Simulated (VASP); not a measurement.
# LuTe (Fm-3m) in VASP: a series of runs

Aim: see how the results for LuTe move with the level of theory and the settings. Levels: SCAN+rVV10, vdW-DF2. Tasks: band structure, electric field gradients.

Everything below comes from runs of VASP 6.6.1. Logs are shortened: lines on timing, memory, paths and dates and some standing lists are left out, and cuts for length are marked.

**1. Starting point**

The structure is cubic, space group Fm-3m (No. 225). Conventional cell: a = 5.961 Å, b = 5.961 Å, c = 5.961 Å, α = 90.00°, β = 90.00°, γ = 90.00°. Lu (site symmetry m-3m) has 6 Te at 2.98 Å as nearest neighbours. Around Te (site symmetry m-3m) lie 6 Lu at 2.98 Å.

**2. Band structure, SCAN+rVV10, spin-orbit coupling, no magnetisation**

INCAR reads:

```
SYSTEM = LuTe
PREC = Accurate
ENCUT = 520
EDIFF = 1E-6
ISMEAR = -1
SIGMA = 0.02
LREAL = .False.
LASPH = .True.
NELM = 100
ALGO = Normal
ISIF = 2
LWAVE = .False.
LCHARG = .False.
LNONCOLLINEAR = .True.
MAGMOM = 0 0 0 0 0 0
LORBIT = 11
LSORBIT = .True.
GGA_COMPAT = .False.
METAGGA = SCAN
LMIXTAU = .True.
LUSE_VDW = .True.
IVDW_NL = 2
BPARAM = 15.7
CPARAM = 0.0093
NBANDS = 27
```

KPOINTS reads:

```
Automatic mesh
0
Gamma
  6 6 6
  0 0 0
```

POSCAR reads:

```
LuTe
4.2151
    0.000000000000      0.707100661906      0.707100661906
    0.707100661906      0.000000000000      0.707100661906
    0.707100661906      0.707100661906      0.000000000000
Lu Te
1 1
Direct
    0.0000000000      0.0000000000      0.0000000000
    0.5000000000      0.5000000000      0.5000000000
```

KPOINTS_OPT reads:

```
path GXWKGLUWLK,UX
10
line-mode
reciprocal
 0.0000000000  0.0000000000  0.0000000000  G
 0.5000000000  0.0000000000  0.5000000000  X

 0.5000000000  0.0000000000  0.5000000000  X
 0.5000000000  0.2500000000  0.7500000000  W

 0.5000000000  0.2500000000  0.7500000000  W
 0.3750000000  0.3750000000  0.7500000000  K

 0.3750000000  0.3750000000  0.7500000000  K
 0.0000000000  0.0000000000  0.0000000000  G

 0.0000000000  0.0000000000  0.0000000000  G
 0.5000000000  0.5000000000  0.5000000000  L

 0.5000000000  0.5000000000  0.5000000000  L
 0.6250000000  0.2500000000  0.6250000000  U

 0.6250000000  0.2500000000  0.6250000000  U
 0.5000000000  0.2500000000  0.7500000000  W

 0.5000000000  0.2500000000  0.7500000000  W
 0.5000000000  0.5000000000  0.5000000000  L

 0.5000000000  0.5000000000  0.5000000000  L
 0.3750000000  0.3750000000  0.7500000000  K

 0.6250000000  0.2500000000  0.6250000000  U
 0.5000000000  0.0000000000  0.5000000000  X
```

Potentials or basis: VASP PAW PBE potentials, release 64 (Lu_3, Te), 4f in core.

On the command line:

```sh
> cat potpaw_PBE.64/Lu_3/POTCAR potpaw_PBE.64/Te/POTCAR > POTCAR
> mpirun -np 1 vasp_ncl > vasp.out
```

OUTCAR:

```text
SYSTEM = LuTe
   PREC = Accurate
   ENCUT = 520
   EDIFF = 1E-6
   ISMEAR = -1
   LREAL = .False.
   LASPH = .True.
   NELM = 100
   ISIF = 2
   LNONCOLLINEAR = .True.
   LORBIT = 11
   LSORBIT = .True.
   METAGGA = SCAN
   IVDW_NL = 2
   BPARAM = 15.7

 ion  position               nearest neighbor table
   1  0.000  0.000  0.000-   2 2.98   2 2.98   2 2.98   2 2.98   2 2.98   2 2.98
   2  0.500  0.500  0.500-   1 2.98   1 2.98   1 2.98   1 2.98   1 2.98   1 2.98

  LATTYP: Found a face centered cubic cell.
 ALAT       =     5.9610000000

  Lattice vectors:

 A1 = (   0.0000000000,   2.9805000000,   2.9805000000)
 A2 = (   2.9805000000,   0.0000000000,   2.9805000000)
 A3 = (   2.9805000000,   2.9805000000,   0.0000000000)

Analysis of symmetry for initial positions (statically):
=====================================================================
 Subroutine PRICEL returns:
 Original cell was already a primitive cell.

 Routine SETGRP: Setting up the symmetry group for a
 face centered cubic supercell.

 Subroutine GETGRP returns: Found 48 space group operations
 (whereof 48 operations were pure point group operations)
 out of a pool of 48 trial point group operations.

The static configuration has the point symmetry O_h .

Analysis of symmetry for dynamics (positions and initial velocities):
=====================================================================
 Subroutine PRICEL returns:
 Original cell was already a primitive cell.

 Routine SETGRP: Setting up the symmetry group for a
 face centered cubic supercell.

 Subroutine GETGRP returns: Found 48 space group operations
 (whereof 48 operations were pure point group operations)
 out of a pool of 48 trial point group operations.

The dynamic configuration has the point symmetry O_h .

Analysis of structural, dynamic, and magnetic symmetry:
=====================================================================
 Subroutine PRICEL returns:
 Original cell was already a primitive cell.

 Routine SETGRP: Setting up the symmetry group for a
 face centered cubic supercell.

 Subroutine GETGRP returns: Found 48 space group operations
 (whereof 48 operations were pure point group operations)
 out of a pool of 48 trial point group operations.

The overall configuration has the point symmetry O_h .

 Subroutine INISYM returns: Found 48 space group operations
 (whereof 48 operations are pure point group operations),
 and found     1 'primitive' translations

----------------------------------------------------------------------------------------

                                     Primitive cell

  volume of cell :      52.9538

  direct lattice vectors                    reciprocal lattice vectors
     0.000000000  2.980500000  2.980500000    -0.167757088  0.167757088  0.167757088
     2.980500000  0.000000000  2.980500000     0.167757088 -0.167757088  0.167757088
     2.980500000  2.980500000  0.000000000     0.167757088  0.167757088 -0.167757088

  length of vectors
     4.215063523  4.215063523  4.215063523     0.290563799  0.290563799  0.290563799

  position of ions in fractional coordinates (direct lattice)
     0.000000000  0.000000000  0.000000000
     0.500000000  0.500000000  0.500000000

  ion indices of the primitive-cell ions
   primitive index   ion index
                 1           1
                 2           2

----------------------------------------------------------------------------------------

 KPOINTS: Automatic mesh

Automatic generation of k-mesh.
 Grid dimensions read from file:
 generate k-points for:    6    6    6

 Generating k-lattice:

  Cartesian coordinates                     Fractional coordinates (reciprocal lattice)
    -0.027959515  0.027959515  0.027959515     0.166666667  0.000000000  0.000000000
[... 72 lines left out ...]
  Fermi-wavevector in a.u.,A,eV,Ry     =   1.075159  2.031756 15.727891  1.155967
  Thomas-Fermi vector in A             =   2.211008
   LORBIT       =     11    0 simple, 1 ext, 2 COOP (PROOUT), +10 PAW based schemes
   METAGGA = SCAN    functional components
   LHFCALC =     F    Hartree Fock is set to
   AEXX    =    0.0000 exact exchange contribution
   IVDW_NL    =     2    kernel type
   BPARAM     =15.7000
   IVDW    =     0    specifies the selected vdW correction
   LEPSILON=     F    determine dielectric tensor
   LRPA    =     F    only Hartree local field effects (RPA)
  energy-cutoff  :      520.00
  volume of cell :       52.95
 maximum number of plane-waves:      2916
   NGX = 15   NGY = 15   NGZ = 15

 number of electron      14.9999999 magnetization       0.0000000      0.0000000      0.0000000

 number of electron      14.9999999 magnetization       0.0000000      0.0000000     -0.0000000

 number of electron      14.9999999 magnetization      -0.0000000     -0.0000000     -0.0000000

 number of electron      14.9999999 magnetization      -0.0000000     -0.0000000      0.0000000

 Free energy of the ion-electron system (eV)
  ---------------------------------------------------
  ext. energy  EPLUGINS =         0.00000000
  ---------------------------------------------------
  free energy    TOTEN  =       -95.09903908 eV

  energy without entropy =      -95.09714714  energy(sigma->0) =      -95.09809311

 E-fermi :   7.2916     XC(G=0): -10.8277

 val. band max:        7.2811147628   @ k =   0.1667   0.0000   0.0000
 cond. band min:       7.3361547808   @ k =  -0.3333   0.3333   0.0000
 fundamental gap:      0.0550400180
 Fermi energy:         7.2915580928

 k-point     1 :       0.0000    0.0000    0.0000
  band No.  band energies     occupation
      1     -25.5804      1.00000
      2     -25.5804      1.00000
      3     -19.4692      1.00000
      4     -19.4692      1.00000
      5     -19.4692      1.00000
      6     -19.4692      1.00000
[... 469 lines left out ...]
     26      12.0310      0.00000
     27      14.9628      0.00000

------------------------ aborting loop because EDIFF is reached ----------------------------------------

  FORCE on cell =-STRESS in cart. coord.  units (eV):
  Direction    XX          YY          ZZ          XY          YZ          ZX
  --------------------------------------------------------------------------------------
  -------------------------------------------------------------------------------------
  Total        0.1292142      0.1292142      0.1292142      0.0000000      0.0000000     -0.0000000
  in kB        3.9095194      3.9095194      3.9095194      0.0000000      0.0000000     -0.0000000
  external PRESSURE =       3.9095194 kB  Pullay stress =       0.0000000 kB

 VOLUME and BASIS-vectors are now :
 -----------------------------------------------------------------------------
  energy-cutoff  :      520.00
  volume of cell :       52.95
      direct lattice vectors                 reciprocal lattice vectors
     0.000000000  2.980500000  2.980500000    -0.167757088  0.167757088  0.167757088
     2.980500000  0.000000000  2.980500000     0.167757088 -0.167757088  0.167757088
     2.980500000  2.980500000  0.000000000     0.167757088  0.167757088 -0.167757088

 POSITION                                       TOTAL-FORCE (eV/Angst)
 -----------------------------------------------------------------------------------
      0.00000      0.00000      0.00000        -0.000000     -0.000000     -0.000000
      2.98050      2.98050      2.98050         0.000000      0.000000      0.000000
 -----------------------------------------------------------------------------------
    total drift:                                0.000000     -0.000000     -0.000000

  FREE ENERGIE OF THE ION-ELECTRON SYSTEM (eV)
  ---------------------------------------------------
  free  energy   TOTEN  =       -95.0990390823 eV

  energy  without entropy=      -95.0971471426  energy(sigma->0) =      -95.09809311

 Spin-Orbit-Coupling matrix elements

 Ion:    1  E_soc:     -0.6619082
 l=   1
     0.0000000    -0.1047122    -0.1047122
    -0.1047122     0.0000000    -0.1047122
    -0.1047122    -0.1047122     0.0000000
 l=   2
     0.0000000    -0.0012228     0.0000000    -0.0012228    -0.0043830
    -0.0012228     0.0000000    -0.0032873    -0.0012228    -0.0010958
     0.0000000    -0.0032873     0.0000000    -0.0032873     0.0000000
    -0.0012228    -0.0012228    -0.0032873     0.0000000    -0.0010958
    -0.0043830    -0.0010958     0.0000000    -0.0010958     0.0000000
 l=   3
     0.0000000     0.0000000     0.0000000     0.0000000     0.0000000     0.0000000     0.0000000
     0.0000000     0.0000000     0.0000000     0.0000000     0.0000000     0.0000000     0.0000000
     0.0000000     0.0000000     0.0000000     0.0000000     0.0000000     0.0000000     0.0000000
     0.0000000     0.0000000     0.0000000     0.0000000     0.0000000     0.0000000     0.0000000
     0.0000000     0.0000000     0.0000000     0.0000000     0.0000000     0.0000000     0.0000000
     0.0000000     0.0000000     0.0000000     0.0000000     0.0000000     0.0000000     0.0000000
     0.0000000     0.0000000     0.0000000     0.0000000     0.0000000     0.0000000     0.0000000

 Ion:    2  E_soc:     -0.1756690
 l=   1
     0.0000000    -0.0292860    -0.0292860
    -0.0292860     0.0000000    -0.0292860
    -0.0292860    -0.0292860     0.0000000
 l=   2
     0.0000000    -0.0000744     0.0000000    -0.0000744     0.0000823
    -0.0000744     0.0000000     0.0000617    -0.0000744     0.0000206
     0.0000000     0.0000617     0.0000000     0.0000617     0.0000000
    -0.0000744    -0.0000744     0.0000617     0.0000000     0.0000206
     0.0000823     0.0000206     0.0000000     0.0000206     0.0000000
 l=   3
     0.0000000     0.0000000     0.0000000     0.0000000     0.0000000     0.0000000     0.0000000
     0.0000000     0.0000000     0.0000000     0.0000000     0.0000000     0.0000000     0.0000000
     0.0000000     0.0000000     0.0000000     0.0000000     0.0000000     0.0000000     0.0000000
     0.0000000     0.0000000     0.0000000     0.0000000     0.0000000     0.0000000     0.0000000
     0.0000000     0.0000000     0.0000000     0.0000000     0.0000000     0.0000000     0.0000000
     0.0000000     0.0000000     0.0000000     0.0000000     0.0000000     0.0000000     0.0000000
     0.0000000     0.0000000     0.0000000     0.0000000     0.0000000     0.0000000     0.0000000

 total charge

# of ion       s       p       d       tot
------------------------------------------
    1        0.300   6.470   1.156   7.926
    2        1.312   2.167   0.056   3.534
--------------------------------------------------
tot          1.611   8.637   1.212  11.460

 magnetization (x)

# of ion       s       p       d       tot
------------------------------------------
    1       -0.000   0.000   0.000  -0.000
    2       -0.000   0.000   0.000  -0.000
--------------------------------------------------
tot         -0.000   0.000   0.000  -0.000

 magnetization (y)

# of ion       s       p       d       tot
------------------------------------------
    1        0.000  -0.000  -0.000  -0.000
    2        0.000   0.000   0.000   0.000
--------------------------------------------------
tot          0.000  -0.000  -0.000  -0.000

 magnetization (z)

# of ion       s       p       d       tot
------------------------------------------
    1       -0.000   0.000   0.000  -0.000
    2       -0.000   0.000  -0.000  -0.000
--------------------------------------------------
tot         -0.000   0.000  -0.000  -0.000
```

Run time: 14 min. Hardware: 1 thread of Intel Xeon Platinum 8488C (Sapphire Rapids), shared host; peak memory 0.55 GiB.

What came out:

```yaml
Free_energy: -95.0990 eV
Pressure: 0.4 GPa
Valence_electrons_inside_the_program's_atomic_spheres: Lu 7.93; Te 3.53
```

Caveat: the PAW data sets were made with another functional, which shifts forces and pressure a little.

[end of part 1 of 2]
